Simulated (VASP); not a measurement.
# ScB12 (Fm-3m) in VASP: single point with r2SCAN

Aim: the single point of ScB12 with r2SCAN.

All numbers are computed with VASP 6.6.1; they aren't measurements. Logs are shortened: lines on timing, memory, paths and dates and some standing lists are left out, and cuts for length are marked.

## 1. The cell of the first run

It takes space group Fm-3m (No. 225, cubic). The conventional cell has a = 7.377 Å, b = 7.377 Å, c = 7.377 Å, α = 90.00°, β = 90.00°, γ = 90.00°. Sc (site symmetry m-3m) has 24 B at 2.74 Å within 3.6 Å. Within 2.3 Å of B (site symmetry mm2) lie 5 B at 1.70 to 1.76 Å.

## 2. Single point, r2SCAN

POSCAR

```
ScB12
1.0
    0.0000000000      3.6887040000      3.6887040000
    3.6887040000      0.0000000000      3.6887040000
    3.6887040000      3.6887040000      0.0000000000
Sc B
1 12
Direct
    0.0000000000      0.0000000000      0.0000000000
    0.8370000000      0.5000000000      0.5000000000
    0.8370000000      0.5000000000      0.1630000000
    0.5000000000      0.8370000000      0.1630000000
    0.5000000000      0.8370000000      0.5000000000
    0.1630000000      0.5000000000      0.5000000000
    0.5000000000      0.1630000000      0.5000000000
    0.5000000000      0.1630000000      0.8370000000
    0.1630000000      0.5000000000      0.8370000000
    0.1630000000      0.8370000000      0.5000000000
    0.5000000000      0.5000000000      0.8370000000
    0.5000000000      0.5000000000      0.1630000000
    0.8370000000      0.1630000000      0.5000000000
```

INCAR.step1

```
PREC = Accurate
ENCUT = 520
ISMEAR = 0
SIGMA = 0.0323
LREAL = F
LASPH = T
NELM = 60
NBANDS = 36
GGA = PE
ALGO = Normal
EDIFF = 1E-4
LWAVE = T
LCHARG = F
```

INCAR.step2

```
PREC = Accurate
ENCUT = 520
EDIFF = 1E-6
ISMEAR = 0
SIGMA = 0.0323
LREAL = F
LASPH = T
NELM = 60
ALGO = Normal
ISIF = 2
LWAVE = F
LCHARG = F
METAGGA = R2SCAN
LMIXTAU = T
NBANDS = 36
ISTART = 1
```

KPOINTS

```
Automatic mesh
0
Gamma
  6 6 6
```

Potentials or basis: VASP PAW PBE potentials, release 64 (Sc_sv, B).

On the command line:

```
> cat potpaw_PBE.64/Sc_sv/POTCAR potpaw_PBE.64/B/POTCAR > POTCAR
> cp INCAR.step1 INCAR
> mpirun -np 1 vasp_std > vasp.out
> cp INCAR.step2 INCAR
> mpirun -np 1 vasp_std > vasp.out
```

OUTCAR:

```text
PREC = Accurate
   ENCUT = 520
   EDIFF = 1E-6
   ISMEAR = 0
   LREAL = F
   LASPH = T
   NELM = 60
   ISIF = 2
   METAGGA = R2SCAN
   ISTART = 1

 ion  position               nearest neighbor table
   1  0.000  0.000  0.000-   3 2.74   4 2.74   8 2.74   9 2.74  10 2.74  13 2.74   2 2.74   5 2.74
                             6 2.74   7 2.74  10 2.74  13 2.74   2 2.74   3 2.74   6 2.74   9 2.74
   2  0.837  0.500  0.500-   6 1.70   5 1.76   3 1.76  11 1.76  13 1.76   1 2.74   1 2.74
   3  0.837  0.500  0.163-   9 1.70   4 1.76   2 1.76  12 1.76  13 1.76   1 2.74   1 2.74
   4  0.500  0.837  0.163-   8 1.70   5 1.76   3 1.76  10 1.76  12 1.76   1 2.74   1 2.74
   5  0.500  0.837  0.500-   7 1.70   4 1.76   2 1.76  10 1.76  11 1.76   1 2.74   1 2.74
   6  0.163  0.500  0.500-   2 1.70   7 1.76   9 1.76  10 1.76  12 1.76   1 2.74   1 2.74
   7  0.500  0.163  0.500-   5 1.70   6 1.76   8 1.76  12 1.76  13 1.76   1 2.74   1 2.74
   8  0.500  0.163  0.837-   4 1.70   7 1.76   9 1.76  11 1.76  13 1.76   1 2.74   1 2.74
   9  0.163  0.500  0.837-   3 1.70   6 1.76   8 1.76  10 1.76  11 1.76   1 2.74   1 2.74
  10  0.163  0.837  0.500-  13 1.70   5 1.76   6 1.76   9 1.76   4 1.76   1 2.74   1 2.74
  11  0.500  0.500  0.837-  12 1.70   5 1.76   8 1.76   9 1.76   2 1.76   1 2.74   1 2.74
  12  0.500  0.500  0.163-  11 1.70   4 1.76   6 1.76   7 1.76   3 1.76   1 2.74   1 2.74
  13  0.837  0.163  0.500-  10 1.70   3 1.76   7 1.76   8 1.76   2 1.76   1 2.74   1 2.74

  LATTYP: Found a face centered cubic cell.
 ALAT       =     7.3774080000

  Lattice vectors:

 A1 = (   0.0000000000,   3.6887040000,   3.6887040000)
 A2 = (   3.6887040000,   0.0000000000,   3.6887040000)
 A3 = (   3.6887040000,   3.6887040000,   0.0000000000)

Analysis of symmetry for initial positions (statically):
=====================================================================
 Subroutine PRICEL returns:
 Original cell was already a primitive cell.

 Routine SETGRP: Setting up the symmetry group for a
 face centered cubic supercell.

 Subroutine GETGRP returns: Found 48 space group operations
 (whereof 48 operations were pure point group operations)
 out of a pool of 48 trial point group operations.

The static configuration has the point symmetry O_h .

Analysis of symmetry for dynamics (positions and initial velocities):
=====================================================================
 Subroutine PRICEL returns:
 Original cell was already a primitive cell.

 Routine SETGRP: Setting up the symmetry group for a
[... 133 lines left out ...]
   EFERMI =   0.00;   METHOD = LEGACY
   ISMEAR =     0;   SIGMA  =   0.03  broadening in eV -4-tet -1-fermi 0-gaus
   EFERMI_NEDOS =   21; number of points for ismear=-14 and -15
   IALGO  =     38    algorithm
   IMIX   =      4    mixing-type and parameters
     AMIX     =   0.40;   BMIX     =  1.00
     AMIX_MAG =   1.60;   BMIX_MAG =  1.00
  volume/ion in A,a.u.               =       7.72        52.11
  Fermi-wavevector in a.u.,A,eV,Ry     =   1.271229  2.402274 21.987315  1.616022
  Thomas-Fermi vector in A             =   2.404173
   LORBIT       =      0    0 simple, 1 ext, 2 COOP (PROOUT), +10 PAW based schemes
   METAGGA = R2SCAN    functional components
   LHFCALC =     F    Hartree Fock is set to
   AEXX    =    0.0000 exact exchange contribution
   IVDW    =     0    specifies the selected vdW correction
   LEPSILON=     F    determine dielectric tensor
   LRPA    =     F    only Hartree local field effects (RPA)
 non-spin polarized calculation
 Gauss-broadening in eV      SIGMA  =   0.03
  energy-cutoff  :      520.00
  volume of cell :      100.38
 maximum number of plane-waves:      2733
   NGX = 19   NGY = 19   NGZ = 19

 number of electron      47.0000002 magnetization

 Free energy of the ion-electron system (eV)
  ---------------------------------------------------
  ext. energy  EPLUGINS =         0.00000000
  ---------------------------------------------------
  free energy    TOTEN  =      -102.41329885 eV

  energy without entropy =     -102.41227972  energy(sigma->0) =     -102.41278929

 E-fermi :   6.4470     XC(G=0): -12.5710

 val. band max:        6.0305898113   @ k =  -0.3333   0.3333   0.0000
 cond. band min:       6.4470237861   @ k =  -0.3333   0.5000   0.1667
 fundamental gap:      0.4164339747
 Fermi energy:         6.4469820782

 k-point     1 :       0.0000    0.0000    0.0000
  band No.  band energies     occupation
      1     -45.5882      2.00000
      2     -23.2603      2.00000
      3     -23.2603      2.00000
      4     -23.2602      2.00000
      5      -9.8453      2.00000
      6      -4.3161      2.00000
[... 597 lines left out ...]
     34      12.6678      0.00000
     35      13.0573      0.00000
 [bands above 35 left out]

------------------------ aborting loop because EDIFF is reached ----------------------------------------

  FORCE on cell =-STRESS in cart. coord.  units (eV):
  Direction    XX          YY          ZZ          XY          YZ          ZX
  --------------------------------------------------------------------------------------
  -------------------------------------------------------------------------------------
  Total        1.5951655      1.5951655      1.5951655     -0.0000000      0.0000000      0.0000000
  in kB       25.4603823     25.4603823     25.4603823     -0.0000000      0.0000000      0.0000000
  external PRESSURE =      25.4603823 kB  Pullay stress =       0.0000000 kB

 VOLUME and BASIS-vectors are now :
 -----------------------------------------------------------------------------
  energy-cutoff  :      520.00
  volume of cell :      100.38
      direct lattice vectors                 reciprocal lattice vectors
     0.000000000  3.688704000  3.688704000    -0.135548962  0.135548962  0.135548962
     3.688704000  0.000000000  3.688704000     0.135548962 -0.135548962  0.135548962
     3.688704000  3.688704000  0.000000000     0.135548962  0.135548962 -0.135548962

 POSITION                                       TOTAL-FORCE (eV/Angst)
 -----------------------------------------------------------------------------------
      0.00000      0.00000      0.00000         0.000000     -0.000000     -0.000000
      3.68870      4.93180      4.93180         0.000000      0.286656      0.286656
      2.44561      3.68870      4.93180        -0.286656     -0.000000      0.286656
      3.68870      2.44561      4.93180         0.000000     -0.286656      0.286656
      4.93180      3.68870      4.93180         0.286656     -0.000000      0.286656
      3.68870      2.44561      2.44561        -0.000000     -0.286656     -0.286656
      2.44561      3.68870      2.44561        -0.286656     -0.000000     -0.286656
      3.68870      4.93180      2.44561         0.000000      0.286656     -0.286656
      4.93180      3.68870      2.44561         0.286656     -0.000000     -0.286656
      4.93180      2.44561      3.68870         0.286656     -0.286656     -0.000000
      4.93180      4.93180      3.68870         0.286656      0.286656     -0.000000
      2.44561      2.44561      3.68870        -0.286656     -0.286656     -0.000000
      2.44561      4.93180      3.68870        -0.286656      0.286656     -0.000000
 -----------------------------------------------------------------------------------
    total drift:                               -0.000000      0.000000      0.000000

  FREE ENERGIE OF THE ION-ELECTRON SYSTEM (eV)
  ---------------------------------------------------
  free  energy   TOTEN  =      -102.4132988534 eV

  energy  without entropy=     -102.4122797240  energy(sigma->0) =     -102.41278929
```

OUTCAR.step1:

```text
PREC = Accurate
   ENCUT = 520
   ISMEAR = 0
   LREAL = F
[... 863 lines left out ...]
      4.93180      2.44561      3.68870         0.275176     -0.275176      0.000000
      4.93180      4.93180      3.68870         0.275176      0.275176      0.000000
      2.44561      2.44561      3.68870        -0.275176     -0.275176      0.000000
      2.44561      4.93180      3.68870        -0.275176      0.275176      0.000000
 -----------------------------------------------------------------------------------
    total drift:                               -0.000000      0.000000      0.000000

  FREE ENERGIE OF THE ION-ELECTRON SYSTEM (eV)
  ---------------------------------------------------
  free  energy   TOTEN  =       -89.4258801983 eV

  energy  without entropy=      -89.4248608877  energy(sigma->0) =      -89.42537054
```

OSZICAR.step1:

```text
N       E                     dE             d eps       ncg     rms          rms(c)
DAV:   1     0.316417342073E+03    0.31642E+03   -0.19805E+04  1160   0.124E+03
DAV:   2    -0.588977893435E+02   -0.37532E+03   -0.35112E+03  1160   0.360E+02
DAV:   3    -0.967890837600E+02   -0.37891E+02   -0.35257E+02  1680   0.947E+01
DAV:   4    -0.983370125847E+02   -0.15479E+01   -0.15324E+01  1792   0.212E+01
DAV:   5    -0.983525109821E+02   -0.15498E-01   -0.15477E-01  1608   0.209E+00    0.139E+01
DAV:   6    -0.902626009846E+02    0.80899E+01   -0.11709E+01  1816   0.235E+01    0.682E+00
DAV:   7    -0.895792319664E+02    0.68337E+00   -0.37641E+00  1764   0.119E+01    0.317E+00
DAV:   8    -0.902177093825E+02   -0.63848E+00   -0.40214E+00  1764   0.254E+01    0.440E+00
DAV:   9    -0.894295046042E+02    0.78820E+00   -0.93623E-01  1696   0.105E+01    0.949E-01
DAV:  10    -0.894444370861E+02   -0.14932E-01   -0.15769E-01  1780   0.358E+00    0.657E-01
DAV:  11    -0.894261332372E+02    0.18304E-01   -0.61854E-02  1728   0.265E+00    0.116E-01
DAV:  12    -0.894259654254E+02    0.16781E-03   -0.16397E-03  1712   0.304E-01    0.457E-02
DAV:  13    -0.894258801983E+02    0.85227E-04   -0.15110E-04  1152   0.132E-01
   1 F= -.89425880E+02 E0= -.89425371E+02  d E =-.101931E-02
```

Wall time 4.5 min (1 thread of Intel Xeon 8259CL, shared host); peak memory 0.27 GiB.

Results:

```
Free energy            : -102.4133 eV
Pressure               : 2.5 GPa
Largest force          : 0.405 eV/Å
Band gap on the k mesh : zero (an odd number of electrons rules out a gap without spin polarisation)
```

Forces on the atoms (eV/Å):
```
Sc   0.000  0.000  0.000
B    0.000  0.287  0.287
B   -0.287  0.000  0.287
B    0.000 -0.287  0.287
B    0.287  0.000  0.287
B    0.000 -0.287 -0.287
B   -0.287  0.000 -0.287
B    0.000  0.287 -0.287
B    0.287  0.000 -0.287
B    0.287 -0.287  0.000
B    0.287  0.287  0.000
B   -0.287 -0.287  0.000
B   -0.287  0.287  0.000
```

Caveat: the PAW data sets were made with another functional, which shifts forces and pressure a little.

The gap in the log of VASP goes by the Fermi energy; the results here count the filled bands.